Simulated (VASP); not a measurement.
A run of VASP 6.6.1:

File INCAR:

```
PREC = Accurate
ENCUT = 520
EDIFF = 1E-6
ISMEAR = 0
SIGMA = 0.01
LREAL = F
LASPH = T
NELM = 100
ALGO = Normal
ISIF = 2
LWAVE = F
LCHARG = T
GGA = PE
LELF = T
LVHAR = T
NBANDS = 33
```

Contents of KPOINTS:

```
Automatic mesh
0
Gamma
  3 3 4
```

POSCAR

```
SrCaI4
1.0
    5.3982880000     -5.4001880000      0.0000000000
    5.3982880000      5.4001880000      0.0000000000
    0.0000000000      0.0000000000      4.7877310000
Sr Ca I
1 1 4
Direct
    0.0000000000      0.0000000000      0.0000000000
    0.5000000000      0.5000000000      0.5000000000
    0.2073010000      0.2073010000      0.5000000000
    0.6922420000      0.3077580000      0.0000000000
    0.3077580000      0.6922420000      0.0000000000
    0.7926990000      0.7926990000      0.5000000000
```

Potentials or basis: VASP PAW PBE potentials, release 64 (Sr_sv, Ca_sv, I).

Launch:

```sh
$ cat potpaw_PBE.64/Sr_sv/POTCAR potpaw_PBE.64/Ca_sv/POTCAR potpaw_PBE.64/I/POTCAR > POTCAR
$ mpirun -np 1 vasp_std > vasp.out
```

Hardware: 1 thread of Intel(R) Xeon(R) Platinum 8375C CPU @ 2.90GHz (Ice Lake), on a shared host.

Problem. Estimate the wall time of this run.

Solution. It took 68 s on 1 thread of Intel(R) Xeon(R) Platinum 8375C CPU @ 2.90GHz (Ice Lake), on a shared host, peak memory 0.4 GiB. Counts: scf iterations 13, k points 12.
